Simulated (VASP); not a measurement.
# VSi15C16 (a cell with a defect) in VASP: further runs

Aim: see how the results for VSi15C16 (a cell with a defect) move with the level of theory and the settings. Levels: PBE, r2SCAN, HSE06. Tasks: single point.

Everything below comes from runs of VASP 6.6.1. Logs are shortened: lines on timing, memory, paths and dates and some standing lists are left out, and cuts for length are marked.

**1. The cell of the first run**

The cell holds a defect, 32 atoms: a = 7.586 Å, b = 7.586 Å, c = 7.586 Å, α = 109.47°, β = 109.47°, γ = 109.47°.

**2. Single point, PBE, collinear spin, ferromagnetic start**

Contents of INCAR:

```
PREC = Accurate
ENCUT = 520
EDIFF = 1E-6
ISMEAR = 0
SIGMA = 0.01
LREAL = Auto
LASPH = True
NELM = 200
ALGO = Normal
ISIF = 2
LWAVE = False
LCHARG = True
ISPIN = 2
MAGMOM = 0.01 0.01 0.01 0.01 0.01 0.01 0 0.01 0.01 0.01 0.01 0.01 0 0.01 0 1.39 -0.03 0 0 0 0 -0.03 -0.03 0 0 -0.03 0 0 0 0 0 0
LORBIT = 11
NUPDOWN = 2.0
LMAXMIX = 4
GGA = PE
LELF = True
LVHAR = True
NELECT = 138.0
NBANDS = 94
GGA_COMPAT = False
```

Contents of KPOINTS:

```
Automatic mesh
0
Gamma
  1 1 1
  0.25 0.25 0.25
```

Contents of POSCAR:

```
VSi15C16
1.0
   -4.3797049987      4.3797049987     -4.3797049987
    4.3797049987      4.3797049987      4.3797049987
    4.3797049987     -4.3797049987     -4.3797049987
Si V C
15 1 16
Direct
   -0.0010441912     -0.0024678537      0.7500774210
    0.0013566763      0.2493613050      0.5031903073
    0.0013761737      0.5011900443      0.2513480659
   -0.0010343042      0.7480972852     -0.0004738099
    0.2507708527     -0.0000934523      0.5031836931
    0.2507781732      0.5011770679      0.0019231052
    0.2508103199      0.7493670741      0.7513630472
    0.5026295572     -0.0000647361      0.2513443118
    0.5026250731      0.2493579430      0.0019306781
    0.5002344201      0.4988088116      0.7526393130
    0.5002200236      0.7506285863      0.5007828689
    0.7495489307     -0.0024610967     -0.0004807712
    0.7507713088      0.2493566561      0.7513376557
    0.7520675302      0.4987992590      0.5007831817
    0.7507987560      0.7493634278      0.2513557819
    0.2508072441      0.2493480023      0.2513868516
   -0.0140983063     -0.0155441092     -0.0135574754
   -0.0003368813      0.2493646829      0.7524906445
    0.0030631225      0.5004825865      0.5024708659
   -0.0003369179      0.7504852821      0.2513412106
    0.2508057420     -0.0017485905      0.7525105891
    0.2507903154      0.2493612962      0.5162913759
    0.2507950079      0.5142602246      0.2513589178
    0.2507997039      0.7505006458      0.0002480627
    0.5018845958      0.0016065321      0.5024483935
    0.5157237884      0.2493711708      0.2513644244
    0.5018929026      0.5004648083      0.0036103988
    0.4985527308      0.7482238177      0.7502208631
    0.7519395846     -0.0017503931      0.2513443348
    0.7519371119      0.2493620003      0.0002423530
    0.7496498774      0.4971215271      0.7502164960
    0.7496460346      0.7482183188      0.4990910702
```

Potentials or basis: VASP PAW PBE potentials, release 64 (Si, V_sv, C).

Run with:

```bash
cat potpaw_PBE.64/Si/POTCAR potpaw_PBE.64/V_sv/POTCAR potpaw_PBE.64/C/POTCAR > POTCAR
mpirun -np 1 vasp_std > vasp.out
```

OUTCAR:

```text
PREC = Accurate
   ENCUT = 520
   EDIFF = 1E-6
   ISMEAR = 0
   LREAL = Auto
   LASPH = True
   NELM = 200
   ISIF = 2
   ISPIN = 2
   LORBIT = 11
   NUPDOWN = 2.0
   GGA = PE
   NELECT = 138.0

 ion  position               nearest neighbor table
   1  0.999  0.998  0.750-  17 1.86  32 1.90  18 1.90  21 1.90   5 3.09  15 3.09   2 3.09  14 3.09
                            11 3.09  12 3.09   4 3.09  13 3.10   7 3.10   6 3.12   9 3.12
   2  0.001  0.249  0.503-  22 1.86  18 1.90  29 1.90  19 1.90   1 3.09  13 3.09  14 3.09   8 3.09
                             6 3.09   5 3.09  10 3.09  15 3.10   7 3.10   3 3.12  12 3.12
   3  0.001  0.501  0.251-  23 1.86  20 1.90  30 1.90  19 1.90   5 3.09   4 3.09  14 3.09  15 3.09
                             9 3.09   6 3.09  11 3.09  13 3.10   7 3.10  12 3.12   2 3.12
   4  0.999  0.748  1.000-  17 1.86  31 1.90  20 1.90  24 1.90   3 3.09  10 3.09   6 3.09  13 3.09
                            14 3.09  12 3.09   1 3.09  15 3.10   7 3.10   5 3.12   8 3.12
   5  0.251  1.000  0.503-  22 1.86  21 1.90  20 1.90  25 1.90   1 3.09   7 3.09   3 3.09  11 3.09
                             9 3.09   2 3.09  10 3.09  15 3.10  13 3.10   4 3.12   8 3.12
   6  0.251  0.501  0.002-  23 1.86  24 1.90  18 1.90  27 1.90   4 3.09   2 3.09  10 3.09   7 3.09
                             8 3.09   3 3.09  11 3.09  13 3.10  15 3.10   1 3.12   9 3.12
   7  0.251  0.749  0.751-  21 1.89  28 1.89  19 1.89  24 1.89   5 3.09  12 3.09  14 3.09   6 3.09
                             8 3.10  10 3.10  11 3.10   9 3.10   2 3.10   4 3.10   3 3.10   1 3.10
   8  0.503  1.000  0.251-  26 1.86  29 1.90  24 1.90  25 1.90   2 3.09  15 3.09  12 3.09  11 3.09
                             6 3.09   9 3.09  14 3.09   7 3.10  13 3.10   4 3.12   5 3.12
   9  0.503  0.249  0.002-  26 1.86  30 1.90  21 1.90  27 1.90  13 3.09  10 3.09  12 3.09   5 3.09
[... 16 lines left out ...]
  19  0.003  0.500  0.502-   7 1.89  14 1.90   2 1.90   3 1.90
  20  1.000  0.750  0.251-  15 1.89   3 1.90   4 1.90   5 1.90
  21  0.251  0.998  0.753-   7 1.89   5 1.90   9 1.90   1 1.90
[... 9 lines left out ...]
  31  0.750  0.497  0.750-  13 1.89   4 1.90  10 1.90  14 1.90
  32  0.750  0.748  0.499-  15 1.89   1 1.90  14 1.90  11 1.90

  LATTYP: Found a body centered cubic cell.
 ALAT       =     8.7594099974

  Lattice vectors:

 A1 = (  -4.3797049987,   4.3797049987,  -4.3797049987)
 A2 = (   4.3797049987,   4.3797049987,   4.3797049987)
 A3 = (   4.3797049987,  -4.3797049987,  -4.3797049987)

Analysis of symmetry for initial positions (statically):
=====================================================================
 Subroutine PRICEL returns:
 Original cell was already a primitive cell.

 Routine SETGRP: Setting up the symmetry group for a
 body centered cubic supercell.

 Subroutine GETGRP returns: Found  1 space group operations
 (whereof  1 operations were pure point group operations)
 out of a pool of 48 trial point group operations.

The static configuration has the point symmetry C_1 .

Analysis of symmetry for dynamics (positions and initial velocities):
[... 212 lines left out ...]
 val. band max:        9.5706714902   @ k =   0.2500   0.2500   0.2500
 cond. band min:      10.7086801818   @ k =   0.2500   0.2500   0.2500
 fundamental gap:      1.1380086916
 Fermi energy:         9.7674466821

 spin component 1

 k-point     1 :       0.2500    0.2500    0.2500
  band No.  band energies     occupation
      1     -54.7636      1.00000
      2     -28.7011      1.00000
      3     -28.7011      1.00000
      4     -28.7010      1.00000
      5      -6.2466      1.00000
      6      -6.2465      1.00000
[... 73 lines left out ...]
     80      12.2078      0.00000
     81      12.2079      0.00000
 Fermi energy:         7.6992560009

 spin component 2

 k-point     1 :       0.2500    0.2500    0.2500
  band No.  band energies     occupation
      1     -53.2235      1.00000
      2     -27.1792      1.00000
      3     -27.1788      1.00000
      4     -27.1785      1.00000
      5      -6.2327      1.00000
      6      -6.2326      1.00000
[... 73 lines left out ...]
     80      12.2542      0.00000
     81      12.8301      0.00000
 [bands above 81 left out]

------------------------ aborting loop because EDIFF is reached ----------------------------------------

  FORCE on cell =-STRESS in cart. coord.  units (eV):
  Direction    XX          YY          ZZ          XY          YZ          ZX
  --------------------------------------------------------------------------------------
  -------------------------------------------------------------------------------------
  Total       18.6963539     18.7036957     18.7152517     -0.0082162     -0.0052634     -0.0022855
  in kB       89.1400625     89.1750667     89.2301630     -0.0391729     -0.0250946     -0.0108966
  external PRESSURE =      89.1817641 kB  Pullay stress =       0.0000000 kB

 VOLUME and BASIS-vectors are now :
 -----------------------------------------------------------------------------
  energy-cutoff  :      520.00
  volume of cell :      336.04
      direct lattice vectors                 reciprocal lattice vectors
    -4.379704999  4.379704999 -4.379704999     0.000000000  0.114162940 -0.114162940
     4.379704999  4.379704999  4.379704999     0.114162940  0.114162940  0.000000000
     4.379704999 -4.379704999 -4.379704999     0.114162940  0.000000000 -0.114162940

 POSITION                                       TOTAL-FORCE (eV/Angst)
 -----------------------------------------------------------------------------------
      3.27888      5.45891     -3.29135         0.003480      0.002009     -0.005505
      3.29001     -1.10575     -1.11764        -0.002279      0.002733      0.000596
      3.28987      1.10026      1.08821        -0.001772     -0.002550     -0.005309
      3.27890      3.27399     -5.47636         0.002409      0.003461     -0.000994
      5.48479      3.27380      1.07720        -0.000060      0.005304      0.004147
      1.10510      3.28492      1.08825        -0.000140     -0.002522     -0.004923
[... 24 lines left out ...]
      2.17973      2.17476     -4.39173         0.002153      0.007066      0.002517
      2.17962      4.37433     -2.19212        -0.012838     -0.007906     -0.006474
 -----------------------------------------------------------------------------------
    total drift:                                0.007011      0.047878      0.097989

  FREE ENERGIE OF THE ION-ELECTRON SYSTEM (eV)
  ---------------------------------------------------
  free  energy   TOTEN  =      -231.4380976801 eV

  energy  without entropy=     -231.4380976801  energy(sigma->0) =     -231.43809768

 total charge

# of ion       s       p       d       tot
------------------------------------------
    1        0.706   0.978   0.000   1.684
    2        0.706   0.978   0.000   1.684
    3        0.706   0.978   0.000   1.684
    4        0.706   0.978   0.000   1.684
    5        0.706   0.978   0.000   1.684
    6        0.706   0.978   0.000   1.684
[... 24 lines left out ...]
   31        0.832   1.711   0.000   2.544
   32        0.832   1.711   0.000   2.544
--------------------------------------------------
tot         26.281  48.317   3.279  77.877

 magnetization (x)

# of ion       s       p       d       tot
------------------------------------------
    1        0.006   0.006   0.000   0.011
    2        0.006   0.006   0.000   0.011
    3        0.006   0.006   0.000   0.011
    4        0.006   0.006   0.000   0.011
    5        0.006   0.006   0.000   0.011
    6        0.006   0.006   0.000   0.011
[... 24 lines left out ...]
   31        0.001  -0.002   0.000  -0.001
   32        0.001  -0.002   0.000  -0.001
--------------------------------------------------
tot          0.085  -0.046   1.567   1.607
```

stdout:

```text
POSCAR found type information on POSCAR SiV C
 POSCAR found :  3 types and      32 ions
 scaLAPACK will be used
 LDA part: xc-table for (Slater+PW92), standard interpolation
 POSCAR, INCAR and KPOINTS ok, starting setup
 FFT: planning ... GRIDC
 FFT: planning ... GRID_SOFT
 FFT: planning ... GRID
 WAVECAR not read
 entering main loop
 the old and the new charge density differ
 old charge density:   137.00000 new  138.00000
    0.430E+01
```

It took 6.9 min on 1 thread of Intel Xeon 8259CL, shared host; peak memory 0.56 GiB.

What came out:

* Free energy: -231.4381 eV
* Largest force: 0.033 eV/Å
* Net moment: 2.00 μB per cell
* Site moments: Si +0.01, +0.00 (each value once); V +1.59; C -0.03, -0.00 (each value once) μB
* Valence electrons inside the program's atomic spheres: Si 1.68, 1.70 (each value once); V 11.82; C 2.56, 2.54 (each value once)

Forces on the atoms (eV/Å):
```
Si   0.003  0.002 -0.006
Si  -0.002  0.003  0.001
Si  -0.002 -0.003 -0.005
Si   0.002  0.003 -0.001
Si   0.000  0.005  0.004
Si   0.000 -0.003 -0.005
Si   0.000 -0.003  0.000
Si   0.003 -0.002  0.005
Si   0.003 -0.002  0.001
Si  -0.003 -0.002  0.003
Si  -0.002 -0.004 -0.005
Si   0.002  0.003 -0.004
Si   0.001 -0.002 -0.001
Si   0.003 -0.004  0.005
Si   0.000 -0.003  0.001
V    0.001  0.002  0.000
C   -0.017 -0.018  0.019
C   -0.005  0.005  0.000
C    0.000 -0.006  0.005
C    0.014 -0.007 -0.007
C    0.002  0.007  0.006
C    0.009 -0.013 -0.016
C    0.016  0.019  0.017
C    0.000  0.006 -0.006
C    0.001 -0.001 -0.002
C   -0.022  0.019 -0.016
C   -0.004  0.000  0.007
C    0.001 -0.001 -0.001
C    0.008  0.001  0.006
C    0.000 -0.002 -0.001
C    0.002  0.007  0.003
C   -0.013 -0.008 -0.006
```

Caveat: the k points lie up to 1.01 Å⁻¹ apart, too coarse for converged energies, forces and pressures; the cell carries a net charge on a neutralising background, which shifts energy and pressure; the cell is charged against a uniform background, so pressure and absolute levels hang on convention; the total moment is fixed, so each spin has its own Fermi level and the state may be an excited one.

**3. Single point, PBE, collinear spin, ferromagnetic start**

Contents of INCAR:

```
ALGO     = Normal         # electronic algorithm
EDIFF    = 1E-6           # SCF threshold, eV
ENCUT    = 520            # plane-wave cutoff, eV
GGA      = PE             # functional
GGA_COMPAT= F            
ISIF     = 2              # what is computed and relaxed
ISMEAR   = 0              # smearing method
ISPIN    = 2              # spin polarisation
LASPH    = T              # aspherical terms in the spheres
LCHARG   = F              # write CHGCAR
LMAXMIX  = 4              # l up to which the mixer works
LORBIT   = 11             # projections on sites
LREAL    = Auto         
LWAVE    = F              # write WAVECAR
MAGMOM   = 0.01 0.01 0.01 0.01 0 0 0 0.01 0.01 0.01 0.01 0 0 0 0 0.76 -0.02 0 0 0 0 -0.02 -0.02 0 0 -0.02 0 0 0 0 0 0 # initial moments
NBANDS   = 94             # bands
NELM     = 200            # most SCF steps
NUPDOWN  = 1.0            # fixed moment
PREC     = Accurate       # precision mode
SIGMA    = 0.01           # smearing width, eV
```

KPOINTS is that of step 2.

Contents of POSCAR:

```
VSi15C16
1.0
   -4.3797049987      4.3797049987     -4.3797049987
    4.3797049987      4.3797049987      4.3797049987
    4.3797049987     -4.3797049987     -4.3797049987
Si V C
15 1 16
Direct
   -0.0014153219     -0.0002661353      0.7472531113
   -0.0025841838      0.2504488676      0.5007548629
   -0.0025584353      0.5012660318      0.2499267266
   -0.0014217523      0.7477595965     -0.0007895380
    0.2494018036      0.0001260036      0.4998432313
    0.2494006211      0.5003569535     -0.0003771563
    0.2493963720      0.7504930385      0.7499707131
    0.5002228987     -0.0014088911      0.2500374651
    0.5002245671      0.2505592358     -0.0019371694
    0.5013753868      0.5024225061      0.7527255189
    0.5013674082      0.7532362224      0.5018927236
    0.7491865940      0.0006369910      0.0001144242
    0.7493980921      0.2505014867      0.7499818358
    0.7496301762      0.5008576476      0.5003393275
    0.7494026395      0.7505006759      0.2499811423
    0.2494003496      0.2504812423      0.2500098976
   -0.0090798770     -0.0101667434     -0.0106693102
   -0.0013920095      0.2505977782      0.7508942658
   -0.0006110255      0.5010918947      0.5005700765
   -0.0013932817      0.7513949506      0.2500787128
    0.2494055293     -0.0000946189      0.7493768890
    0.2493767444      0.2526645411      0.5106227244
    0.2494224114      0.5111399680      0.2521665505
    0.2494003066      0.7498921501     -0.0006154638
    0.5002013735      0.0022120057      0.5008797980
    0.5078862269      0.2483421012      0.2477915277
    0.5001959964      0.5013992842      0.0016723070
    0.4994044376      0.7511066446      0.7505853277
    0.7501928560     -0.0003982038      0.2498771284
    0.7502175973      0.2504019488     -0.0009170485
    0.7485850960      0.4987909627      0.7490646885
    0.7486030614      0.7496048085      0.4982917520
```

Potentials or basis: VASP PAW PBE potentials, release 64 (Si, V_sv, C).

Run with:

```bash
cat potpaw_PBE.64/Si/POTCAR potpaw_PBE.64/V_sv/POTCAR potpaw_PBE.64/C/POTCAR > POTCAR
mpirun -np 1 vasp_std > vasp.out
```

Wall time 9.3 min (1 thread of Intel Xeon 8259CL, shared host); peak memory 0.56 GiB.

The run converged. Its results:

* Free energy: -240.8647 eV
* Pressure: 2.6 GPa
* Largest force: 0.029 eV/Å
* Net moment: 1.00 μB per cell
* Site moments: Si +0.01, -0.00, +0.00 (each value once); V +0.87; C -0.02, -0.00 (each value once) μB
* Valence electrons inside the program's atomic spheres: Si 1.67, 1.66, 1.68 (each value once); V 11.80; C 2.54

Forces in eV/Å, atoms in the order of the input:
```
Si   0.003  0.000 -0.008
Si  -0.006  0.003 -0.003
Si  -0.005 -0.001 -0.005
Si   0.001  0.003 -0.001
Si   0.001  0.003  0.003
Si   0.001 -0.001 -0.003
Si   0.002  0.000 -0.002
Si   0.001  0.001  0.001
Si   0.001 -0.003 -0.005
Si  -0.009 -0.001  0.004
Si  -0.007 -0.005 -0.002
Si   0.002  0.001 -0.003
Si   0.000  0.001 -0.001
Si   0.002 -0.001  0.004
Si   0.001  0.000 -0.001
V   -0.005  0.001 -0.001
C   -0.015 -0.011  0.013
C    0.000 -0.002  0.000
C    0.014  0.000  0.005
C   -0.006  0.002 -0.003
C    0.000 -0.001  0.005
C    0.018 -0.012 -0.019
C    0.019  0.014  0.014
C    0.000 -0.001  0.005
C   -0.001  0.001  0.000
C   -0.016  0.010 -0.017
C    0.011 -0.001 -0.004
C    0.013  0.000  0.005
C   -0.006  0.001 -0.007
C   -0.005  0.010  0.007
C   -0.004 -0.010  0.006
C   -0.004 -0.001  0.014
```

Stress tensor (GPa, compression positive):
```
3.28 0.00 0.00
0.00 2.24 0.00
0.00 0.00 2.23
```

Caveat: the k points lie up to 1.01 Å⁻¹ apart, too coarse for converged energies, forces and pressures; the total moment is fixed, so each spin has its own Fermi level and the state may be an excited one.

[end of part 1 of 3]
